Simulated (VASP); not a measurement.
A run of VASP 6.6.1 is set up as follows.

INCAR

```
PREC = Accurate ; ENCUT = 520
EDIFF = 1E-7 ; ISMEAR = 0
SIGMA = 0.1 ; LREAL = F
LASPH = T ; NELM = 120
ALGO = Normal ; ISIF = 3
LWAVE = F ; LCHARG = F
GGA = PE ; IBRION = 2
NSW = 60 ; EDIFFG = -0.005
POTIM = 0.3
```

Contents of KPOINTS:

```
regular mesh
0
Gamma
  8 8 4
```

Contents of POSCAR:

```
TiBr2                                   
1.0
    3.5139251177     -0.0000000000     -0.0000000000
   -1.7569625588      3.0431484186     -0.0000000000
   -0.0000000000     -0.0000000000      7.3358235304
  Ti              Br            
     1     2
Direct
     0.0000000000000000    0.0000000000000000    0.0000000000000000
     0.3333333300000021    0.6666666699999979    0.2294859583067938
     0.6666666699999979    0.3333333300000021    0.7705140416932060
```

Potentials or basis: VASP PAW PBE potentials, release 64 (Ti_sv, Br).

The run is started by

```sh
$ cat potpaw_PBE.64/Ti_sv/POTCAR potpaw_PBE.64/Br/POTCAR > POTCAR
$ mpirun -np 1 vasp_std > vasp.out
```

**Question.** Estimate the relaxed volume.

**Answer.** 26.88 Å³/atom.

**Question.** Estimate the relaxed cell.

**Answer.** a = 3.511 Å, b = 3.511 Å, c = 7.553 Å, α = 90.00°, β = 90.00°, γ = 120.00°.

**Question.** What does it give for the space group after relaxing (to 0.05 Å)?

**Answer.** P-3m1 (No. 164).

Step by step:
```tsv
step	energy change (eV)	largest force (eV/Å)	pressure (GPa)	volume (Å³)
1	0.0000	0.0096	0.01	78.44
2	0.0000	0.0101	0.01	78.46
3	0.0000	0.0107	0.01	78.49
4	-0.0001	0.0126	0.01	78.56
5	-0.0002	0.0163	0.02	78.70
6	-0.0002	0.0233	0.03	78.98
7	-0.0003	0.0226	0.03	79.00
8	-0.0003	0.0211	0.03	79.07
9	-0.0004	0.0182	0.04	79.20
10	-0.0005	0.0123	0.05	79.47
11	-0.0006	0.0001	0.07	80.01
12	-0.0006	0.0257	0.13	81.09
13	-0.0007	0.0104	0.10	80.40
14	-0.0007	0.0183	-0.11	80.95
15	-0.0007	0.0030	0.00	80.65
```

Caveat: this functional lacks dispersion, which binds the layers, so the pressure and a relaxed spacing across them are unreliable. PBE usually gives volumes a little too large and moduli too small.

Run time: the PBE cell relaxation behind this (3 atoms in its input) took 6.9 min on one MPI rank of Intel Xeon Platinum 8259CL (Skylake/Cascade Lake). The host was shared with other jobs, which can slow a run.
